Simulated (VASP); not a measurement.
# How SCF solver and SCF threshold change a VASP run on LaCo3CuNi, part 2 of 5

How sensitive are energy, pressure and forces of LaCo3CuNi to the SCF solver and SCF threshold? The series runs use PBE, on a cell relaxed with PBE. The cell is invented: it takes the structure of a Materials Project entry for LaCuNi4 (space group 187 there), with some of its atoms replaced by other elements, volume scaled by an estimate. It may not be a known or stable phase.

VASP 6.6.1; PBE, spin-polarised from a ferromagnetic start; plane waves and PAW (La, Cu, Ni, Co); invented cell.

Still holding for the runs below: The magnetic state follows from one typed start and may not be the lowest. The k-mesh is coarse for a metal.

So far. Step 2 (Relaxation of the start cell): It ends with a largest force of 0.004 eV/Å and a pressure of 0.06 GPa. The relaxed cell has a = 4.984, c = 4.079 Å (conventional setting).

## Step 3: Second relaxation

A relaxation keeps the plane waves of the cell it began with, so it is repeated from the new cell, on a basis made for it.

Input file INCAR:

```
SYSTEM = LaCo3CuNi
PREC = Accurate
ENCUT = 400
EDIFF = 1E-06
NELM = 100
ISMEAR = -1
SIGMA = 0.05
LREAL = .FALSE.
ALGO = Normal
GGA = PE
ISPIN = 2
MAGMOM = 0 0.6 1 2 2 2
LMAXMIX = 6
LORBIT = 11
LWAVE = .FALSE.
LCHARG = .FALSE.
KPAR = 2
IBRION = 2
NSW = 60
ISIF = 3
EDIFFG = -0.01
```

Input file POSCAR:

```
LaCo3CuNi
1.0
    4.9842140932     -0.0000000023      0.0000000000
   -2.4921065505      4.3164554147      0.0000000000
    0.0000000000      0.0000000000      4.0789452858
La Cu Ni Co
1 1 1 3
Direct
    0.6666666700      0.3333333300      0.0000000000
    0.0000000000      0.0000000000      0.0000000000
    0.3333333300      0.6666666700      0.0000000000
    0.6636453550      0.8318226725      0.5000000000
    0.1681773275      0.8318226725      0.5000000000
    0.1681773275      0.3363546450      0.5000000000
```

Input file KPOINTS:

```
Automatic mesh
0
Gamma
5 5 5
0 0 0
```

Potentials, in the order of the species: La, Cu, Ni and Co (PBE family, release 64).

On the command line:

```sh
$ mpirun -np 2 vasp_std
```

The log of the run:

```text
[... set-up lines as in an earlier step ...]
 entering main loop
       N       E                     dE             d eps       ncg     rms          rms(c)
DAV:   1     0.434333016094E+03    0.43433E+03   -0.20062E+04  2412   0.196E+03
DAV:   2     0.239915051662E+02   -0.41034E+03   -0.38854E+03  2572   0.368E+02
DAV:   3    -0.345268114357E+02   -0.58518E+02   -0.53027E+02  2569   0.166E+02
DAV:   4    -0.446060557587E+02   -0.10079E+02   -0.94708E+01  4614   0.548E+01
DAV:   5    -0.452081631509E+02   -0.60211E+00   -0.58546E+00  3904   0.157E+01    0.318E+01
DAV:   6    -0.637402330087E+02   -0.18532E+02   -0.46037E+02  4296   0.301E+02    0.597E+01
DAV:   7    -0.425155846267E+02    0.21225E+02   -0.18768E+02  3507   0.202E+02    0.255E+01
DAV:   8    -0.366855378120E+02    0.58300E+01   -0.36689E+01  3536   0.850E+01    0.748E+00
DAV:   9    -0.362083036454E+02    0.47723E+00   -0.73675E+00  3444   0.302E+01    0.516E+00
DAV:  10    -0.359068422209E+02    0.30146E+00   -0.25822E+00  4089   0.250E+01    0.424E+00
DAV:  11    -0.357456967630E+02    0.16115E+00   -0.29915E+00  4158   0.219E+01    0.204E+00
DAV:  12    -0.357113517474E+02    0.34345E-01   -0.59078E-01  4171   0.807E+00    0.957E-01
DAV:  13    -0.357025694255E+02    0.87823E-02   -0.80704E-02  4272   0.281E+00    0.549E-01
DAV:  14    -0.357017752851E+02    0.79414E-03   -0.12916E-02  3513   0.205E+00    0.336E-01
DAV:  15    -0.357013683968E+02    0.40689E-03   -0.49786E-03  3640   0.119E+00    0.164E-01
DAV:  16    -0.357014940014E+02   -0.12560E-03   -0.16574E-03  4047   0.515E-01    0.112E-01
DAV:  17    -0.357015445249E+02   -0.50523E-04   -0.48360E-04  4185   0.305E-01    0.631E-02
DAV:  18    -0.357014958358E+02    0.48689E-04   -0.12863E-04  4151   0.179E-01    0.279E-02
DAV:  19    -0.357014903288E+02    0.55070E-05   -0.33208E-05  4369   0.449E-02    0.176E-02
DAV:  20    -0.357014875137E+02    0.28151E-05   -0.95878E-06  3655   0.265E-02    0.732E-03
DAV:  21    -0.357014869987E+02    0.51504E-06   -0.10340E-06  1873   0.160E-02
   1 F= -.35701487E+02 E0= -.35672526E+02  d E =-.357015E+02  mag=     3.8840
 curvature:   0.00 expect dE= 0.000E+00 dE for cont linesearch  0.000E+00
 trial: gam= 0.00000 g(F)=  0.248E-05 g(S)=  0.116E-04 ort = 0.000E+00 (trialstep = 0.100E+01)
 search vector abs. value=  0.141E-04
 reached required accuracy - stopping structural energy minimisation
```

Elapsed: 36 s, on 2 MPI ranks of Intel Xeon 6975P-C (Granite Rapids), shared host; peak memory 0.5 GiB.

OUTCAR, selected parts (step 3):

```text
  LATTYP: Found a hexagonal cell.
 ALAT       =     4.9842140932
 C/A-ratio  =     0.8183728085

The static configuration has the point symmetry D_3h.

 Found     15 irreducible k-points:

   ENCUT  =  400.0 eV  29.40 Ry    5.42 a.u.   8.13  8.13  6.65*2*pi/ulx,y,z

   NELECT =      59.0000    total number of electrons

 E-fermi :   9.1295

 spin component 1
 k-point     1 :       0.0000    0.0000    0.0000
  band No.  band energies     occupation
    ...
     26       7.9776      1.00000
     27       7.9776      1.00000
     28       8.4416      1.00000
     29       8.4416      1.00000
     30       8.9263      0.98312
     31       9.2766      0.05019
     32      10.2749      0.00000
     33      10.2805      0.00000
     34      10.2805      0.00000
     35      11.0720      0.00000
    ...

 k-point     2 :       0.2000    0.0000    0.0000
  band No.  band energies     occupation
    ...
     27       7.9331      1.00000
     28       8.0193      1.00000
     29       8.4529      1.00000
     30       8.5273      0.99999
     31       8.5476      0.99999
     32      10.2968      0.00000
     33      10.4099      0.00000
     34      10.4862      0.00000
     35      11.4536      0.00000
     36      11.6570      0.00000
    ...

 k-point     3 :       0.4000    0.0000    0.0000
  band No.  band energies     occupation
    ...
     27       7.8194      1.00000
     28       7.9091      1.00000
     29       8.0351      1.00000
     30       8.0409      1.00000
     31       8.4681      1.00000
     32       9.4470      0.00174
     33      10.7443      0.00000
     34      10.8376      0.00000
     35      11.7177      0.00000
     36      11.9070      0.00000
    ...

 k-point     4 :       0.2000    0.2000    0.0000
  band No.  band energies     occupation
    ...
     27       7.8595      1.00000
     28       7.8995      1.00000
     29       8.0298      1.00000
     30       8.3300      1.00000
     31       8.4662      1.00000
     32       9.2799      0.04706
     33      10.6753      0.00000
     34      10.7721      0.00000
     35      11.7594      0.00000
     36      11.9428      0.00000
    ...

  Total        0.0268104      0.0268104      0.0028880      0.0000000      0.0000000      0.0000000
  in kB        0.4894873      0.4894871      0.0527280      0.0000001      0.0000000      0.0000000
  external PRESSURE =       0.3439008 kB  Pullay stress =       0.0000000 kB

  energy-cutoff  :      400.00
  volume of cell :       87.75
      direct lattice vectors                 reciprocal lattice vectors
     4.984214093 -0.000000002  0.000000000     0.200633436  0.115835762  0.000000000
    -2.492106550  4.316455415  0.000000000     0.000000000  0.231671569  0.000000000
     0.000000000  0.000000000  4.078945286     0.000000000  0.000000000  0.245161415

 POSITION                                       TOTAL-FORCE (eV/Angst)
 -----------------------------------------------------------------------------------
      2.49211      1.43882      0.00000        -0.000000      0.000000     -0.000000
      0.00000      0.00000      0.00000        -0.000000      0.000000     -0.000000
      0.00000      2.87764      0.00000        -0.000000     -0.000000     -0.000000
      1.23476      3.59053      2.03947         0.003585      0.002070     -0.000000
     -1.23476      3.59053      2.03947        -0.003585      0.002070     -0.000000
      0.00000      1.45186      2.03947        -0.000000     -0.004140      0.000000
 -----------------------------------------------------------------------------------
    total drift:                               -0.000020      0.000013      0.000000

  FREE ENERGIE OF THE ION-ELECTRON SYSTEM (eV)
  ---------------------------------------------------
  free  energy   TOTEN  =       -35.7014869987 eV

  energy  without entropy=      -35.6435659784  energy(sigma->0) =      -35.67252649

 total charge
# of ion       s       p       d       f       tot
--------------------------------------------------
    1        2.043   5.625   0.826   0.182   8.675
    2        0.530   0.401   9.139   0.000  10.070
    3        0.536   0.424   8.357   0.000   9.317
    4        0.490   0.413   7.254   0.000   8.157
    5        0.490   0.413   7.254   0.000   8.157
    6        0.490   0.413   7.254   0.000   8.157
--------------------------------------------------
tot          4.579   7.690  40.084   0.182  52.534

 magnetization (x)
# of ion       s       p       d       f       tot
--------------------------------------------------
    1       -0.007  -0.017  -0.135  -0.027  -0.186
    2       -0.012  -0.040   0.043   0.000  -0.009
    3       -0.014  -0.046   0.334   0.000   0.273
    4       -0.004  -0.025   1.406   0.000   1.378
    5       -0.004  -0.025   1.406   0.000   1.378
    6       -0.004  -0.025   1.406   0.000   1.378
--------------------------------------------------
tot         -0.045  -0.177   4.461  -0.027   4.213

[... 5 parts as in an earlier step ...]

[... 10 further parts left out ...]
```

CONTCAR:

```
LaCo3CuNi
   1.00000000000000
     4.9842140932000003   -0.0000000023000000    0.0000000000000000
    -2.4921065505000000    4.3164554147000000    0.0000000000000000
     0.0000000000000000    0.0000000000000000    4.0789452857999997
  La              Cu              Ni              Co
     1     1     1     3
Direct
     0.6666666699999979    0.3333333300000021    0.0000000000000000
     0.0000000000000000    0.0000000000000000    0.0000000000000000
     0.3333333300000021    0.6666666699999979    0.0000000000000000
     0.6636453549999999    0.8318226725000031    0.5000000000000000
     0.1681773274999969    0.8318226725000031    0.5000000000000000
     0.1681773274999969    0.3363546450000001    0.5000000000000000
```

Little changed from the start: no atom moved by 0.005 Å and no cell edge by 0.1 %.

Numbers from this step:

- pressure: 0.03439 GPa
- moment of the cell, from the last line of the log: 3.884 μB
- SCF cycles over all ionic steps: 21

It ends with a largest force of 0.004 eV/Å and a pressure of 0.03 GPa. The volume moved by under 0.01 %: the run met its threshold at the first step.

## Step 4: SCF solver: ALGO = Normal

All solvers should reach one answer; they differ in cycles and robustness.

Changes to INCAR since step 3:

```diff
@@ -17,5 +17,2 @@
 KPAR = 2
-IBRION = 2
-NSW = 60
-ISIF = 3
-EDIFFG = -0.01
+ISIF = 2
```

POSCAR is that of step 3.

KPOINTS is that of step 3.

On the command line:

```sh
$ mpirun -np 2 vasp_std
```

The log of the run:

```text
[... set-up lines as in an earlier step ...]
 entering main loop
       N       E                     dE             d eps       ncg     rms          rms(c)
[... 21 cycles as in an earlier step ...]
   1 F= -.35701487E+02 E0= -.35672526E+02  d E =-.579210E-01  mag=     3.8840
```

Elapsed: 36 s, on 2 MPI ranks; peak memory 0.49 GiB.

OUTCAR, selected parts (step 4):

```text
The static configuration has the point symmetry D_3h.

 Found     15 irreducible k-points:

   NELECT =      59.0000    total number of electrons

 E-fermi :   9.1295

[... 27 parts as in an earlier step ...]
```

This step gave:

- SCF cycles: 21

The series starts at -5.9454 eV an atom and 0.03 GPa, after 21 cycles in 36 s.

## Step 5: SCF solver: ALGO = Fast

Changes to INCAR since step 4:

```diff
@@ -8,3 +8,3 @@
 LREAL = .FALSE.
-ALGO = Normal
+ALGO = Fast
 GGA = PE
```

POSCAR is that of step 4.

KPOINTS is that of step 4.

On the command line:

```sh
$ mpirun -np 2 vasp_std
```

The log of the run:

```text
[... set-up lines as in an earlier step ...]
 entering main loop
       N       E                     dE             d eps       ncg     rms          rms(c)
[... 5 cycles as in an earlier step ...]
RMM:   6    -0.625614326961E+02   -0.17353E+02   -0.34057E+02  3656   0.193E+02    0.491E+01
RMM:   7    -0.369978304360E+02    0.25564E+02   -0.90771E+01  3091   0.956E+01    0.122E+01
RMM:   8    -0.357118541644E+02    0.12860E+01   -0.19257E+01  3485   0.440E+01    0.829E+00
RMM:   9    -0.358659541739E+02   -0.15410E+00   -0.73058E+00  3831   0.167E+01    0.504E+00
[...]
RMM:  33    -0.356988565309E+02   -0.55085E-03   -0.52957E-03  3050   0.552E-02    0.723E-02
RMM:  34    -0.356992757834E+02   -0.41925E-03   -0.40061E-03  3036   0.512E-02    0.761E-02
RMM:  35    -0.356996650922E+02   -0.38931E-03   -0.37937E-03  2950   0.459E-02    0.810E-02
WARNING in EDDRMM: call to ZHEGV failed, returncode =   6  3     18
RMM:  36    -0.356999577956E+02   -0.29270E-03   -0.28496E-03  2886   0.413E-02    0.848E-02
[...]
RMM:  41    -0.357008646727E+02   -0.12130E-03   -0.12100E-03  2570   0.255E-02    0.980E-02
RMM:  42    -0.357009577492E+02   -0.93076E-04   -0.92927E-04  2519   0.235E-02    0.994E-02
[...]
RMM:  54    -0.357013946929E+02   -0.12621E-04   -0.12627E-04  2059   0.148E-02    0.796E-02
RMM:  55    -0.357014061647E+02   -0.11472E-04   -0.11541E-04  2017   0.130E-02    0.782E-02
RMM:  56    -0.357014153708E+02   -0.92061E-05   -0.95899E-05  2005   0.130E-02    0.764E-02
WARNING in EDDRMM: call to ZHEGV failed, returncode =   6  3     13
RMM:  57    -0.357014240627E+02   -0.86919E-05   -0.87668E-05  1976   0.110E-02    0.766E-02
RMM:  58    -0.357014314164E+02   -0.73537E-05   -0.73560E-05  1963   0.987E-03    0.772E-02
RMM:  59    -0.357014382627E+02   -0.68463E-05   -0.67797E-05  1953   0.103E-02    0.769E-02
RMM:  60    -0.357014439763E+02   -0.57137E-05   -0.56929E-05  1958   0.120E-02    0.754E-02
[...]
RMM:  77    -0.357014856543E+02   -0.10660E-05   -0.96933E-06  1841   0.777E-03    0.657E-02
RMM:  78    -0.357014867859E+02   -0.11316E-05   -0.80137E-06  1837   0.808E-03    0.666E-02
RMM:  79    -0.357014875570E+02   -0.77108E-06   -0.75065E-06  1824   0.641E-03
   1 F= -.35701488E+02 E0= -.35672494E+02  d E =-.579873E-01  mag=     3.8953
```

It took 2 min on 2 MPI ranks; peak memory 0.52 GiB.

Parts of OUTCAR (step 5):

```text
  Total        0.2379196      0.2379196      0.1905729      0.0000000     -0.0000000      0.0000000
  in kB        4.3437922      4.3437910      3.4793640      0.0000005     -0.0000000      0.0000000
  external PRESSURE =       4.0556491 kB  Pullay stress =       0.0000000 kB

 POSITION                                       TOTAL-FORCE (eV/Angst)
 -----------------------------------------------------------------------------------
      2.49211      1.43882      0.00000        -0.000000     -0.000000     -0.000000
      0.00000      0.00000      0.00000        -0.000000     -0.000000     -0.000000
      0.00000      2.87764      0.00000        -0.000000     -0.000000     -0.000000
      1.23476      3.59053      2.03947         0.002424      0.001400     -0.000000
     -1.23476      3.59053      2.03947        -0.002424      0.001400     -0.000000
      0.00000      1.45186      2.03947        -0.000000     -0.002800      0.000000
 -----------------------------------------------------------------------------------
    total drift:                               -0.000020      0.000013      0.000000

  FREE ENERGIE OF THE ION-ELECTRON SYSTEM (eV)
  ---------------------------------------------------
  free  energy   TOTEN  =       -35.7014875570 eV

  energy  without entropy=      -35.6435002970  energy(sigma->0) =      -35.67249393

 magnetization (x)
# of ion       s       p       d       f       tot
--------------------------------------------------
    1       -0.007  -0.017  -0.136  -0.027  -0.187
    2       -0.012  -0.040   0.043   0.000  -0.009
    3       -0.014  -0.046   0.335   0.000   0.275
    4       -0.004  -0.025   1.407   0.000   1.379
    5       -0.004  -0.025   1.407   0.000   1.379
    6       -0.004  -0.025   1.407   0.000   1.379
--------------------------------------------------
tot         -0.045  -0.177   4.465  -0.027   4.216

[... 2 parts as in an earlier step ...]

[... 1 further part left out ...]
[key lines of the parts left out:]
E-fermi :   9.1288
```

Against the first of the series the energy moves by +0.01 meV an atom and the pressure by +0.37 GPa, after 79 cycles in 2 min.

[end of part 2 of 5]

[Lines on the potential files, build, host, timing and source positions are cut from VASP's logs without a mark.]

[Logs are printed without paths, hosts, clocks, repeated set-up lines and the standing remarks that a program may print on its own settings, such as how far it seeks lower states.]

[Hosts, paths, dates, database ids (printed as entryN), source tags and the programs' standing remarks are cut or masked in the printed files.]

[A measured line is paired with the nearest computed mode of its activity, which favours agreement.]

[In band tables of VASP the shares of atoms and orbitals are scaled to a sum of 1 inside the atoms' spheres.]
